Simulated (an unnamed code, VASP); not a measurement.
# Te (Tellurium) in two plane-wave programs

Aim: how closely do two programs agree when they are given the same cell, functional and k mesh? Of the first pair: The structure shown is the start of the unnamed-code relaxation below; VASP solves that cell, so the two are compared at the walk's first step.

Main program and level: unnamed code; plane waves, with VASP 6.6.1 beside it; PBEsol.

## (1) The starting structure

Symmetry: P3_121, No. 152, trigonal system. The conventional cell has a = 4.432 Å, b = 4.432 Å, c = 5.894 Å, α = 90.00°, β = 90.00°, γ = 120.00°. Nearest to Te lie 2 Te at 2.87 Å.

## (2) the unnamed code: relaxation, PBEsol

The unnamed code runs on its PAW soft_1 files.

The two programs are compared at the cell with which this relaxation starts, whose forces are those of its first step.

input.yaml

```yaml
crystal:
  lattice:
    - [4.4316176274, 0.0, 0.0]
    - [-2.2158088137, 3.8378934452, 0.0]
    - [0.0, 0.0, 5.8942306534]
  atoms:
    - { symbol: Te, position: [0.2733456156, 0.0, 0.3333333333] }
    - { symbol: Te, position: [0.0, 0.2733456156, 0.6666666667] }
    - { symbol: Te, position: [0.7266543844, 0.7266543844, 0.0] }
kpoints:
  mp_grid: { grid: [10, 10, 6] }
hamiltonian:
  xc: pbesol
  pseudopotentials: { kind: paw, paw: { folder: soft_1 }, xc_functional: pbe }
scf:
  occupations: { method: fixed }
output:
  forces: true
  stress: true
  eigenvalues: true
  write_density: true
  write_potential: true
  elf: true
  volumetric_format: npy
relax:
  adjacent_minimum: "off"
  f_tol: 0.001
  max_steps: 60
  cell: { stress_tol: 0.01, fix: [volume] }
```

Run with:

```bash
$ dft run input.yaml --threads 4 --pin off --max-ram 10240MiB --backend cpu --events-out ev --progress --plain --runs-dir out
```

Numbers of over 12 decimals in the logs are rounded to 6 here.

Output:

```text
Engine: dft, aarch64-unknown-linux-gnu
Pseudopotentials: kind: paw
Pseudopotential: Te, paw, valence charge 16, recommended cutoff 420 eV (normal), soft_1/Te.paw
Functional definition: PBEsol
  exchange = pbesol_x
  correlation = pbesol_c
Crystal: 3 atoms, lattice volume = 100.250 Å³
Basis set: ecut = 420 eV, 1969 PW (Γ), exchange–correlation on 60×60×80 points (8 copies of the dense FFT grid, shifted against one another)
Bands: 29, of which v1, the nominal top of the filled ones, is band 24 counted from 1 (23 counted from 0)
Symmetry: 6 space group operations
Space group: P3121 (ITA 152), of the structure as read, at distance tolerance 4.6e-5 Å
k-points: 72 of 600 (time reversal used)
Non-local potential: Te, projectors of the file, l = 0: 2, l = 1: 2, l = 2: 2, l = 3: 1
PAW form: soft (Blöchl's): semilocal exchange-correlation on the pseudo side does not see the compensation charge
PAW frozen core: Te, regenerated for the run's functional, and the local potential with it (the file was generated under x = pbe(κ = 0.804, μ = 0.219515), c = pbe(β = 0.066725))
PAW one-centre angular grid: Te, 590 points (default); XC on 64 Gauss nodes
Initial density: superposition of atomic densities (chi_scale 0.1, normalization cell)
Initial wavefunctions: pseudopotential atomic-orbital guess
Functional: x = pbesol(κ = 0.804, μ = 0.123457), c = pbesol(β = 0.046)
SCF iter   1: F=—  HF=-20704.817037 eV  |F-HF|=—  |Δ(HF+E_count)|=         —  Δρ=1.51e-2  dr2=1.69e-1  ethr=3.10e-3  ⟨swp⟩=4.9  Hψ=7774  notcnv=0  defer=200
preconditioner: auto → Resta (q_TF=auto, 2.413 Å⁻¹)  ε∞=4.3  [insulator: Δε(μ)=0.465 eV  Ē_g=8.646 eV  n_scr=22 (ndim 8)  ℏωp=15.7 eV  f_vac=0.009  ε∞_Penn≈4.3]
SCF iter   2: F=—  HF=-20704.792398 eV  |F-HF|=—  |Δ(HF+E_count)|=   2.46e-2  Δρ=8.70e-3  dr2=5.46e-2  ethr=3.52e-4  ⟨swp⟩=2.0  Hψ=2808  notcnv=0  defer=216
SCF iter   3: F=—  HF=-20704.783538 eV  |F-HF|=—  |Δ(HF+E_count)|=   8.86e-3  Δρ=7.05e-4  dr2=4.03e-4  ethr=1.14e-4  ⟨swp⟩=3.1  Hψ=3035  notcnv=0  defer=216
SCF iter   4: F=—  HF=-20704.783673 eV  |F-HF|=—  |Δ(HF+E_count)|=   1.35e-4  Δρ=2.28e-4  dr2=4.77e-5  ethr=8.40e-7  ⟨swp⟩=2.0  Hψ=3892  notcnv=0  defer=215
SCF iter   5: F=—  HF=-20704.783691 eV  |F-HF|=—  |Δ(HF+E_count)|=   1.78e-5  Δρ=8.13e-5  dr2=8.31e-6  ethr=9.95e-8  ⟨swp⟩=2.0  Hψ=3747  notcnv=0  defer=210
SCF iter   6: F=—  HF=-20704.783695 eV  |F-HF|=—  |Δ(HF+E_count)|=   4.32e-6  Δρ=1.89e-5  dr2=5.15e-7  ethr=1.73e-8  ⟨swp⟩=3.0  Hψ=3744  notcnv=0  defer=210
SCF iter   7: F=-20704.783696 eV  HF=-20704.783696 eV  |F-HF|=1.20e-8  |Δ(HF+E_count)|=   5.25e-7  Δρ=3.18e-6  dr2=1.00e-8  ethr=2.08e-10  ⟨swp⟩=19.6  Hψ=19914  notcnv=0
SCF 1 converged in 7 iterations: F = -20704.783696 eV  dr2 = 1.00e-8
  greatest PAW one-centre occupation: 0.998 electrons in one spin orbital (limit 2), on the Te atom at site 2 (counted from 0), in its partial waves of l = 2
relax step   1: F+E_penalty+E_count = -20704.78369576 eV  Δ(F+E_penalty+E_count) = +0.000e0 eV  max|allowed force component| = 7.183e-2 eV/Å  Δτ_max = 0.0000 Å  P = -0.678 GPa  Ω = 100.250 Å³  fix = [volume]  reactions: volume -0.678 GPa  (7 SCF iters, dr2 threshold 1.00e-7 eV, accepted)
[...]
relax step   2: F+E_penalty+E_count = -20704.78632419 eV  Δ(F+E_penalty+E_count) = -2.628e-3 eV  max|allowed force component| = 7.171e-3 eV/Å  Δτ_max = 0.0113 Å  P = -1.064 GPa  Ω = 100.250 Å³  energy of the carried Pulay correction = -9.910e-18 eV  fix = [volume]  reactions: volume -1.064 GPa  (4 SCF iters, dr2 threshold 3.00e-7 eV, accepted)
[...]
relax step   3: F+E_penalty+E_count = -20704.78646545 eV  Δ(F+E_penalty+E_count) = -1.413e-4 eV  max|allowed force component| = 5.275e-4 eV/Å  Δτ_max = 0.0009 Å  P = -1.144 GPa  Ω = 100.250 Å³  energy of the carried Pulay correction = -1.321e-17 eV  fix = [volume]  reactions: volume -1.144 GPa  (4 SCF iters, dr2 threshold 2.30e-8 eV, accepted)
[...]
relax step   4: F+E_penalty+E_count = -20704.78646264 eV  Δ(F+E_penalty+E_count) = +2.812e-6 eV  max|allowed force component| = 5.177e-4 eV/Å  Δτ_max = 0.0000 Å  P = -1.144 GPa  Ω = 100.250 Å³  fix = [volume]  reactions: volume -1.144 GPa  stress off target by 2.08e-3 GPa on what of the cell is left free  SCF on the basis re-selected at this cell (its energy is not comparable with the rows above)  (7 SCF iters)
basis re-selected at this cell: Δ(F+E_penalty+E_count) = +2.812e-6 eV, ΔP = -0.000 GPa vs the last step (what re-selecting the basis moved, of the pressure what is left beyond the Pulay correction that the steps carried, after the strain that the cell walked since its last selection, with what the two solves' SCF thresholds leave and, on support functions, any second-order correction that the steps lacked; it is no m [...]
SCF converged after 7 iterations
Free energy (F): -20704.786463 eV
Harris-Foulkes:  -20704.786463 eV  (|F-HF|=7.28e-12)
Internal energy: -20704.786463 eV  (E = F + TS)
E sigma→0 (E₀):  -20704.786463 eV
Fermi energy:    8.754101 eV
--- Per-component energies (eV) ---
  E_band       = -793.322425
  E_kinetic    = 515.627153
  E_local      = -4864.247672  (includes V_loc(G=0)·N_el)
  E_nonlocal   = 200.651080
  E_hartree    = 2418.713232
  E_xc         = -365.286078
  E_vxc        = -306.321054  (∫ρ·V_xc dr)
  E_paw        = -13773.664243  (= ΣΔE_a)
  E_vpaw       = -1176.458633  (= ΣTr[D̂ρ^β])
  E_aug_tail   = 0.000263  (compensation charges beyond the density's cutoff)
  E_ewald      = -4837.704632
  E_core_change = 1.124434  (= ΣΔE_core)
  E_smearing   = -0.000000  (= −TS)
  E_closure    = 0.000000  (closes the sum)
  Σ components = -20704.786463   (vs F -20704.786463, Δ=0.00e0)
--- Forces (eV/Å), atoms counted from 1 ---
  atom   1  Te     0.00051775    -0.00000000    -0.00000000
  atom   2  Te    -0.00025887     0.00044838     0.00000000
  atom   3  Te    -0.00025887    -0.00044838    -0.00000000
  max |Σ_I F_I| component: 1.85e-17 eV/Å
--- Stress (GPa, compression-positive) ---
       -1.143258      -0.000000       0.000000
       -0.000000      -1.143258      -0.000000
        0.000000      -0.000000      -1.146378
  P = ⅓ Tr σ = -1.1443 GPa (-11.443 kbar)
--- Band table (eV; the first three rows and the last of 72) ---
  k-point 0: bands = [... 20 lower, 6.1830, 7.1556, 7.1556, 7.8994, 9.8475, 9.8475, 10.4568, 13.7749, ... 1 higher]
  k-point 1: bands = [... 20 lower, 6.3806, 7.2658, 7.3034, 7.9168, 9.6385, 9.6854, 10.1725, 13.3141, ... 1 higher]
  k-point 2: bands = [... 20 lower, 6.3486, 7.4672, 7.6476, 7.9546, 9.2906, 9.3784, 9.6120, 12.8954, ... 1 higher]
  k-point 71: bands = [... 20 lower, 3.9406, 7.8723, 8.4767, 8.7541, 9.3126, 10.0866, 10.1290, 14.4517, ... 1 higher]
--- Relaxed structure (3 steps of the walk, 3 accepted, 1 SCFs on fresh bases) ---
  F+E_penalty+E_count = -20704.78646264 eV   max|allowed force component| = 5.177e-4 eV/Å   (the final SCF, on the basis selected at the relaxed cell)
  cell:  # Å, volume = 100.2495 Å³
    - [4.410583, 0, 2.709462308627655e-18]
    - [-2.205292, 3.819677, -1.3547311543138342e-18]
    - [3.603694437664804e-18, 0, 5.950585]
  atoms:
    - { symbol: Te, position: [0.276087, 0, 0.333333] }
    - { symbol: Te, position: [2.7210871449380418e-17, 0.276087, 0.666667] }
    - { symbol: Te, position: [0.723913, 0.723913, -1.3211240380538307e-19] }
```

The job ended after 19 s (4 threads of Arm Neoverse V2, shared host; peak memory 0.47 GiB).

## (3) VASP: single point, PBEsol, start cell, pair 1

The same cell, functional and mesh now go to VASP, with its own data sets.

Lines of VASP's logs that name or quote its potential files are left out.

INCAR

```
SYSTEM = Te
PREC = Accurate
ENCUT = 400
EDIFF = 1E-06
NELM = 120
ISMEAR = 0
SIGMA = 0.01
LREAL = .FALSE.
ALGO = Normal
GGA = PS
NBANDS = 15
LORBIT = 11
LWAVE = .FALSE.
LCHARG = .FALSE.
ISIF = 2
LASPH = .TRUE.
GGA_COMPAT = .FALSE.
EFERMI = MIDGAP
```

POSCAR

```
Te
1.0
    4.4316180000      0.0000000000      0.0000000000
   -2.2158090000      3.8378930000      0.0000000000
    0.0000000000      0.0000000000      5.8942310000
Te
3
Direct
    0.2733455366      0.0000000000      0.3333333899
    0.9999998974      0.2733455571      0.6666666101
    0.7266543404      0.7266544429      0.0000000000
```

KPOINTS

```
Automatic mesh
0
Gamma
10 10 6
0 0 0
```

The projector-augmented-wave data sets are Te (PBE family, release 64).

Run with:

```bash
$ mpirun -np 1 vasp_std
```

Output:

```text
[banner, memory and clock lines left out]
running    1 mpi-ranks, on    1 nodes
 distrk:  each k-point on    1 cores,    1 groups
 distr:  one band on    1 cores,    1 groups

 POSCAR found type information on POSCAR Te
 POSCAR found :  1 types and       3 ions
|                                                                             |
|               ----> ADVICE to this user running VASP <----                  |
|                                                                             |
|     You enforced a specific xc type in the INCAR file but a different       |
|     [... a line on the potential file left out ...]
|     I HOPE YOU KNOW WHAT YOU ARE DOING!                                     |
|                                                                             |

 LDA part: xc-table for (Slater+PW92), standard interpolation
 POSCAR, INCAR and KPOINTS ok, starting setup
 FFT: planning ... GRIDC
 FFT: planning ... GRID_SOFT
 FFT: planning ... GRID
 WAVECAR not read
 entering main loop
       N       E                     dE             d eps       ncg     rms          rms(c)
DAV:   1     0.636620941446E+02    0.63662E+02   -0.56307E+03  2160   0.779E+02
DAV:   2    -0.651605128344E+01   -0.70178E+02   -0.66951E+02  2877   0.130E+02
DAV:   3    -0.105206727988E+02   -0.40046E+01   -0.39906E+01  2524   0.354E+01
DAV:   4    -0.105921503865E+02   -0.71478E-01   -0.71472E-01  3310   0.558E+00
DAV:   5    -0.105928433388E+02   -0.69295E-03   -0.69295E-03  2776   0.456E-01    0.129E+01
DAV:   6    -0.105694456282E+02    0.23398E-01   -0.15404E-02  2734   0.740E-01    0.813E+00
DAV:   7    -0.105614470638E+02    0.79986E-02   -0.33640E-02  2461   0.108E+00    0.267E-01
DAV:   8    -0.105608618041E+02    0.58526E-03   -0.59353E-03  2412   0.440E-01    0.130E-01
DAV:   9    -0.105608786676E+02   -0.16864E-04   -0.15447E-04  3072   0.859E-02    0.855E-02
DAV:  10    -0.105608831027E+02   -0.44351E-05   -0.18425E-05  2948   0.274E-02    0.121E-02
DAV:  11    -0.105608804285E+02    0.26742E-05   -0.72830E-06  2622   0.161E-02    0.418E-03
DAV:  12    -0.105608805865E+02   -0.15804E-06   -0.54512E-07  1570   0.461E-03
   1 F= -.10560881E+02 E0= -.10560881E+02  d E =0.000000E+00
```

(Continued in part 2 of 2.)

[Lines on the potential files, build, host, timing and source positions are cut from VASP's logs without a mark.]

[Logs are printed without paths, hosts, clocks, repeated set-up lines and the standing remarks that a program may print on its own settings, such as how far it seeks lower states.]

[Hosts, paths, dates, database ids (printed as entryN), source tags and the programs' standing remarks are cut or masked in the printed files.]

[VASP runs that did not converge can be left out without a line of their own.]
